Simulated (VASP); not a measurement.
# CaGa11O17 (a cell with a defect) in VASP: single point with B3LYP

Aim: the single point of CaGa11O17 (a cell with a defect) with B3LYP.

Everything below comes from runs of VASP 6.6.1. Logs are shortened: lines on timing, memory, paths and dates and some standing lists are left out, and cuts for length are marked.

## 1. The cell of the first run

The cell holds a defect, 29 atoms: a = 9.250 Å, b = 5.877 Å, c = 6.416 Å, α = 103.29°, β = 103.90°, γ = 90.00°.

## 2. Single point, B3LYP

POSCAR reads:

```
CaGa11O17
1.0
    0.0000000000      9.2496621786      0.0000000000
   -1.3977182419      0.0000000000      5.7085775531
    6.2279771498     -1.5416103631      0.0067278629
Ga O Ca
11 17 1
Direct
    0.1126810772      0.6855776734      0.6896924412
    0.2199607647      0.3107854132      0.3200916044
    0.2954841680      0.2097857086      0.8232768771
    0.0288896325      0.7920687741      0.1799129651
    0.5540785837      0.3155810556      0.3186373492
    0.6447981357      0.2067332898      0.8185931481
    0.3864505488      0.7905252185      0.1741611578
    0.7830730397      0.6832868946      0.6889129535
    0.8865172643      0.3168652243      0.3169772702
    0.9700878034      0.2019176499      0.8218992665
    0.6723672231      0.7930707514      0.1778580106
    0.1768532469      0.7481580463      0.0175420174
    0.1617392468      0.2607072334      0.9998212917
    0.2588466613      0.4280274377      0.6514506728
    0.0557307826      0.5640383154      0.3482267670
    0.0517658945      0.1077779318      0.3216881209
    0.2559835855      0.9076737406      0.6687331372
    0.4973865528      0.2494185755      0.9788925189
    0.6245840047      0.4285413042      0.6517831185
    0.3901323846      0.5430904962      0.3224072681
    0.3901184286      0.1061105554      0.3338913955
    0.6328111590      0.9059168949      0.6608774449
    0.8275374420      0.7464255591      0.0157865928
    0.8362498636      0.2640554810      0.9970360818
    0.9430749633      0.4336729883      0.6566382971
    0.7254771172      0.5610364931      0.3462177077
    0.7206214613      0.1110838667      0.3158144218
    0.9462712868      0.8876755708      0.6809121924
    0.4490943175      0.6970808859      0.6942677496
```

INCAR.step1 reads:

```
SYSTEM = CaGa11O17
  PREC = Accurate
  ENCUT = 520
  EDIFF = 1E-5
  ISMEAR = -1
  SIGMA = 0.01
  LREAL = .FALSE.
  LASPH = .TRUE.
  NELM = 120
  ALGO = Normal
  ISIF = 2
  LWAVE = .TRUE.
  LCHARG = .FALSE.
  NBANDS = 148
  GGA = PE
  NELECT = 256.0
  GGA_COMPAT = .FALSE.
```

INCAR.step2 reads:

```
SYSTEM = CaGa11O17
  PREC = Accurate
  ENCUT = 520
  EDIFF = 1E-6
  ISMEAR = -1
  SIGMA = 0.01
  LREAL = .FALSE.
  LASPH = .TRUE.
  NELM = 120
  ALGO = Normal
  ISIF = 2
  LWAVE = .FALSE.
  LCHARG = .FALSE.
  GGA = B3
  LHFCALC = .TRUE.
  AEXX = 0.2
  AGGAX = 0.72
  AGGAC = 0.81
  ALDAC = 0.19
  PRECFOCK = Fast
  NBANDS = 148
  ISTART = 1
  NELECT = 256.0
  GGA_COMPAT = .FALSE.
```

KPOINTS reads:

```
Automatic mesh
0
Gamma
  1 1 1
  0.25 0.25 0.25
```

Potentials or basis: VASP PAW PBE potentials, release 64 (Ga_d, O, Ca_sv).

On the command line:

```
> cat potpaw_PBE.64/Ga_d/POTCAR potpaw_PBE.64/O/POTCAR potpaw_PBE.64/Ca_sv/POTCAR > POTCAR
> cp INCAR.step1 INCAR
> mpirun -np 1 vasp_std > vasp.out
> cp INCAR.step2 INCAR
> mpirun -np 1 vasp_std > vasp.out
```

OUTCAR:

```text
SYSTEM = CaGa11O17
   PREC = Accurate
   ENCUT = 520
   EDIFF = 1E-6
   ISMEAR = -1
   LREAL = .FALSE.
   LASPH = .TRUE.
   NELM = 120
   ISIF = 2
   GGA = B3
   LHFCALC = .TRUE.
   AEXX = 0.2
   PRECFOCK = Fast
   ISTART = 1
   NELECT = 256.0

 ion  position               nearest neighbor table
   1  0.113  0.686  0.690-  17 1.91  28 1.94  12 1.99  14 2.04  15 2.08  25 2.10
   2  0.220  0.311  0.320-  13 1.95  16 1.96  21 1.98  14 2.02  20 2.08  15 2.14
   3  0.295  0.210  0.823-  17 1.81  13 1.85  14 1.86  18 1.88
   4  0.029  0.792  0.180-  16 1.86  15 1.89  23 1.89  12 1.89
   5  0.554  0.316  0.319-  27 1.95  21 1.99  20 2.02  19 2.03  18 2.06  26 2.09
   6  0.645  0.207  0.819-  22 1.81  24 1.85  19 1.85  18 1.88
   7  0.386  0.791  0.174-  21 1.90  20 1.91  12 1.94  11 2.64
   8  0.783  0.683  0.689-  22 1.91  28 1.95  23 1.98  19 2.03  26 2.08  25 2.10
   9  0.887  0.317  0.317-  24 1.94  27 1.95  16 1.96  25 2.06  15 2.08  26 2.08
  10  0.970  0.202  0.822-  24 1.85  13 1.85  28 1.85  25 1.89
  11  0.672  0.793  0.178-  27 1.88  26 1.92  23 1.95   7 2.64
  12  0.177  0.748  0.018-   4 1.89   7 1.94   1 1.99
  13  0.162  0.261  1.000-  10 1.85   3 1.85   2 1.95
  14  0.259  0.428  0.651-   3 1.86   2 2.02   1 2.04  29 2.29
  15  0.056  0.564  0.348-   4 1.89   1 2.08   9 2.08   2 2.14
  16  0.052  0.108  0.322-   4 1.86   9 1.96   2 1.96
  17  0.256  0.908  0.669-   3 1.81   1 1.91  29 2.17
  18  0.497  0.249  0.979-   6 1.88   3 1.88   5 2.06
  19  0.625  0.429  0.652-   6 1.85   5 2.03   8 2.03  29 2.28
  20  0.390  0.543  0.322-   7 1.91   5 2.02   2 2.08  29 2.28
  21  0.390  0.106  0.334-   7 1.90   2 1.98   5 1.99
  22  0.633  0.906  0.661-   6 1.81   8 1.91  29 2.18
  23  0.828  0.746  0.016-   4 1.89  11 1.95   8 1.98
  24  0.836  0.264  0.997-  10 1.85   6 1.85   9 1.94
  25  0.943  0.434  0.657-  10 1.89   9 2.06   8 2.10   1 2.10
  26  0.725  0.561  0.346-  11 1.92   9 2.08   8 2.08   5 2.09
  27  0.721  0.111  0.316-  11 1.88   9 1.95   5 1.95
  28  0.946  0.888  0.681-  10 1.85   1 1.94   8 1.95
  29  0.449  0.697  0.694-  17 2.17  22 2.18  20 2.28  19 2.28  14 2.29

  LATTYP: Found a triclinic cell.
 ALAT       =     5.8771995001
 B/A-ratio  =     1.6412011400
 C/A-ratio  =     2.7541529841
 COS(alpha) =     0.0064926566
 COS(beta)  =     0.5439765010
 COS(gamma) =     0.7621873503

  Lattice vectors:

 A1 = (   1.3977182419,   0.0000000000,  -5.7085775531)
 A2 = (   7.6256953917,  -1.5416103631,  -5.7018496902)
 A3 = (  -9.6605178158,  -6.1664414524, -11.4306108320)

Analysis of symmetry for initial positions (statically):
=====================================================================
 Subroutine PRICEL returns:
 Original cell was already a primitive cell.

 Routine SETGRP: Setting up the symmetry group for a
 triclinic supercell.

 Subroutine GETGRP returns: Found  1 space group operations
 (whereof  1 operations were pure point group operations)
 out of a pool of  2 trial point group operations.

The static configuration has the point symmetry C_1 .

Analysis of symmetry for dynamics (positions and initial velocities):
=====================================================================
 Subroutine PRICEL returns:
 Original cell was already a primitive cell.

 Routine SETGRP: Setting up the symmetry group for a
 triclinic supercell.

 Subroutine GETGRP returns: Found  1 space group operations
 (whereof  1 operations were pure point group operations)
 out of a pool of  2 trial point group operations.

The dynamic configuration has the point symmetry C_1 .

 Subroutine INISYM returns: Found  1 space group operations
 (whereof  1 operations are pure point group operations),
 and found     1 'primitive' translations

----------------------------------------------------------------------------------------

                                     Primitive cell

  volume of cell :     328.9392

  direct lattice vectors                    reciprocal lattice vectors
     0.000000000  9.249662179  0.000000000     0.026753887  0.108112056  0.006550563
    -1.397718242  0.000000000  5.708577553    -0.000189185  0.000000000  0.175128666
     6.227977150 -1.541610363  0.006727863     0.160523321  0.000000000  0.039303377

  length of vectors
     9.249662179  5.877199500  6.415941642     0.111565663  0.175128768  0.165264914

  position of ions in fractional coordinates (direct lattice)
     0.112681077  0.685577673  0.689692441
     0.219960765  0.310785413  0.320091604
     0.295484168  0.209785709  0.823276877
     0.028889632  0.792068774  0.179912965
     0.554078584  0.315581056  0.318637349
     0.644798136  0.206733290  0.818593148
[... 21 lines left out ...]
     0.946271287  0.887675571  0.680912192
     0.449094317  0.697080886  0.694267750

  ion indices of the primitive-cell ions
   primitive index   ion index
                 1           1
                 2           2
                 3           3
                 4           4
                 5           5
                 6           6
[... 21 lines left out ...]
                28          28
                29          29

----------------------------------------------------------------------------------------

 KPOINTS: Automatic mesh

Automatic generation of k-mesh.
 Grid dimensions read from file:
 generate k-points for:    1    1    1

 Generating k-lattice:

  Cartesian coordinates                     Fractional coordinates (reciprocal lattice)
     0.026753887  0.108112056  0.006550563     1.000000000  0.000000000 -0.000000000
    -0.000189185  0.000000000  0.175128666     0.000000000  1.000000000  0.000000000
     0.160523321  0.000000000  0.039303377     0.000000000 -0.000000000  1.000000000

  Length of vectors
     0.111565663  0.175128768  0.165264914

  Shift w.r.t. Gamma in fractional coordinates (k-lattice)
     0.250000000  0.250000000  0.250000000

 Subroutine IBZKPT returns following result:
 ===========================================

 Found      1 irreducible k-points:

 Following reciprocal coordinates:
            Coordinates               Weight
  0.250000  0.250000  0.250000      2.000000
   k-points           NKPTS =      1   k-points in BZ     NKDIM =      2   number of bands    NBANDS=    148
   number of dos      NEDOS =    301   number of ions     NIONS =     29
   total plane-waves  NPLWV = 161280
   dimension x,y,z NGX =    70 NGY =   48 NGZ =   48
   dimension x,y,z NGXF=   140 NGYF=   96 NGZF=   96
   ions per type =              11  17   1
   NGX,Y,Z   is equivalent  to a cutoff of  12.58, 13.58, 12.44 a.u.
   NGXF,Y,Z  is equivalent  to a cutoff of  25.16, 27.16, 24.87 a.u.
 SYSTEM =  CaGa11O17
   PREC   = accura    normal or accurate (medium, high low for compatibility)
   ISTART =      1    job   : 0-new  1-cont  2-samecut
   ICHARG =      0    charge: 1-file 2-atom 10-const
   ISPIN  =      1    spin polarized calculation?
   LNONCOLLINEAR =      F non collinear calculations
   LSORBIT =      F    spin-orbit coupling
   LASPH  =      T    aspherical Exc in radial PAW
   ENCUT  =  520.0 eV  38.22 Ry    6.18 a.u.  17.20 10.93 11.93*2*pi/ulx,y,z
   NELM   =    120;   NELMIN=  2; NELMDL=  0     # of ELM steps
   EDIFF  = 0.1E-05   stopping-criterion for ELM
   LREAL  =      F    real-space projection
   EDIFFG = 0.1E-04   stopping-criterion for IOM
   NSW    =      0    number of steps for IOM
   IBRION =     -1    ionic relax: 0-MD 1-quasi-New 2-CG
   NFREE  =      0    steps in history (QN), initial steepest desc. (CG)
   ISIF   =      2    stress and relaxation
   ISYM   =      3    0-nonsym 1-usesym 2-fastsym
   POTIM  = 0.5000    time-step for ionic-motion
   TEBEG  =    0.0;   TEEND  =   0.0 temperature during run
   PSTRESS=    0.0 pullay stress
   NELECT =     256.0000    total number of electrons
   NUPDOWN=      -1.0000    fix difference up-down
   EMIN   =  10.00;   EMAX   =-10.00  energy-range for DOS
   EFERMI =   0.00;   METHOD = LEGACY
   ISMEAR =    -1;   SIGMA  =   0.01  broadening in eV -4-tet -1-fermi 0-gaus
   EFERMI_NEDOS =   21; number of points for ismear=-14 and -15
   IALGO  =     38    algorithm
   IMIX   =      1    mixing-type and parameters
     AMIX     =   0.40;   BMIX     =  1.00
     AMIX_MAG =   1.60;   BMIX_MAG =  1.00
  volume/ion in A,a.u.               =      11.34        76.54
  Fermi-wavevector in a.u.,A,eV,Ry     =   1.505854  2.845652 30.852530  2.267597
  Thomas-Fermi vector in A             =   2.616648
   LORBIT       =      0    0 simple, 1 ext, 2 COOP (PROOUT), +10 PAW based schemes
   GGA     = B3    functional components
   LHFCALC =     T    Hartree Fock is set to
   PRECFOCK=fast      Normal, Fast or Accurate (Low or Medium for compatibility)
   ENCUT4O =  -1.0   cutoff for four orbital integrals eV
   NKREDX  =     1    reduce k-point grid by
   NKREDY  =     1    reduce k-point grid by
   NKREDZ  =     1    reduce k-point grid by
   AEXX    =    0.2000 exact exchange contribution
   HFSCREEN=    0.0000 screening length (either q_TF or 0.3 A-1)
   HFSCREENC=   0.0000 screening length for correlation (either q_TF or 0.3 A-1)
   ENCUTFOCK=  -1.0 apply spherical cutoff to Coloumb kernel
   IVDW    =     0    specifies the selected vdW correction
   LEPSILON=     F    determine dielectric tensor
   LRPA    =     F    only Hartree local field effects (RPA)
 non-spin polarized calculation
  energy-cutoff  :      520.00
  volume of cell :      328.94
 maximum number of plane-waves:      8866
 NGX is ok and might be reduce to    70
  NGX = 40; NGY = 24; NGZ = 28

 number of electron     256.0000023 magnetization

 Free energy of the ion-electron system (eV)
  ---------------------------------------------------
  ext. energy  EPLUGINS =         0.00000000
  ---------------------------------------------------
  free energy    TOTEN  =      -202.63088007 eV

  energy without entropy =     -202.63088007  energy(sigma->0) =     -202.63088007

 E-fermi :   3.2312     XC(G=0):  -9.0812

 val. band max:        2.9558670180   @ k =   0.2500   0.2500   0.2500
 cond. band min:       7.9179754570   @ k =   0.2500   0.2500   0.2500
 fundamental gap:      4.9621084390
 Fermi energy:         3.2312335114

 k-point     1 :       0.2500    0.2500    0.2500
  band No.  band energies     occupation
      1     -37.0619      2.00000
      2     -17.9716      2.00000
      3     -17.7626      2.00000
      4     -17.4947      2.00000
      5     -17.2241      2.00000
      6     -16.9679      2.00000
[... 132 lines left out ...]
    139      11.3895      0.00000
    140      11.5312      0.00000
 [bands above 140 left out]

------------------------ aborting loop because EDIFF is reached ----------------------------------------

  FORCE on cell =-STRESS in cart. coord.  units (eV):
  Direction    XX          YY          ZZ          XY          YZ          ZX
  --------------------------------------------------------------------------------------
  -------------------------------------------------------------------------------------
  Total       14.8535327     10.8750943     16.2122224      0.1715208      0.2485346      0.6869907
  in kB       72.3476949     52.9697557     78.9655186      0.8354330      1.2105476      3.3461532
  external PRESSURE =      68.0943231 kB  Pullay stress =       0.0000000 kB

 VOLUME and BASIS-vectors are now :
 -----------------------------------------------------------------------------
  energy-cutoff  :      520.00
  volume of cell :      328.94
      direct lattice vectors                 reciprocal lattice vectors
     0.000000000  9.249662179  0.000000000     0.026753887  0.108112056  0.006550563
    -1.397718242  0.000000000  5.708577553    -0.000189185  0.000000000  0.175128666
     6.227977150 -1.541610363  0.006727863     0.160523321  0.000000000  0.039303377

 POSITION                                       TOTAL-FORCE (eV/Angst)
 -----------------------------------------------------------------------------------
      3.33714     -0.02098      3.91831        -0.085212      0.034331     -0.018582
      1.55913      1.54111      1.77630         0.036521      0.015807      0.010778
      4.83413      1.46396      1.20312        -0.075783      0.009319      0.002825
      0.01340     -0.01014      4.52280         0.118219      0.012775      0.008741
      1.54337      4.63383      1.80366         0.050029     -0.015735      0.009745
      4.80922      4.70221      1.18566        -0.066176     -0.023086      0.012331
[... 21 lines left out ...]
      2.99999      7.70299      5.07195         0.158179     -0.000890      0.046753
      3.34956      3.08368      3.98401        -0.059658     -0.003472     -0.073886
 -----------------------------------------------------------------------------------
    total drift:                               -0.000612     -0.000129     -0.002781

  FREE ENERGIE OF THE ION-ELECTRON SYSTEM (eV)
  ---------------------------------------------------
  free  energy   TOTEN  =      -202.6308800672 eV

  energy  without entropy=     -202.6308800672  energy(sigma->0) =     -202.63088007
```

Run time: 8.6 min. Hardware: 1 thread of Intel Xeon 6975P-C (Granite Rapids), shared host; peak memory 0.51 GiB.

What came out:

```yaml
Free_energy: -202.6309 eV
Largest_force: 0.213 eV/Å
```

Forces on the atoms (eV/Å):
```
Ga  -0.085  0.034 -0.019
Ga   0.037  0.016  0.011
Ga  -0.076  0.009  0.003
Ga   0.118  0.013  0.009
Ga   0.050 -0.016  0.010
Ga  -0.066 -0.023  0.012
Ga   0.144 -0.054  0.006
Ga  -0.088 -0.018 -0.011
Ga   0.030 -0.004  0.012
Ga  -0.051  0.008  0.035
Ga   0.123  0.067  0.012
O   -0.041 -0.001 -0.003
O   -0.027  0.013 -0.050
O    0.041 -0.050 -0.038
O   -0.037 -0.034  0.030
O   -0.130 -0.014 -0.029
O    0.144 -0.099  0.096
O   -0.009 -0.003 -0.012
O    0.046  0.061 -0.048
O   -0.042  0.023 -0.006
O   -0.163  0.021 -0.009
O    0.159  0.097  0.104
O   -0.029 -0.011  0.001
O   -0.034 -0.007 -0.050
O    0.037 -0.004 -0.030
O   -0.033  0.010  0.005
O   -0.115 -0.029 -0.014
O    0.158 -0.001  0.047
Ca  -0.060 -0.003 -0.074
```

Levels at points of the mesh, in eV from the Fermi level:
```tsv
k point	band 125	band 126	band 127	band 128	band 129	band 130	band 131	band 132
(0.25, 0.25, 0.25)	-1.56	-1.37	-1.24	-0.28	4.69	5.44	6.14	6.34
```

Caveat: the k points lie up to 1.10 Å⁻¹ apart, too coarse for converged energies, forces and pressures; the cell carries a net charge on a neutralising background, which shifts energy and pressure; the cell is charged against a uniform background, so pressure and absolute levels hang on convention; the PAW data sets were made with another functional, which shifts forces and pressure a little.
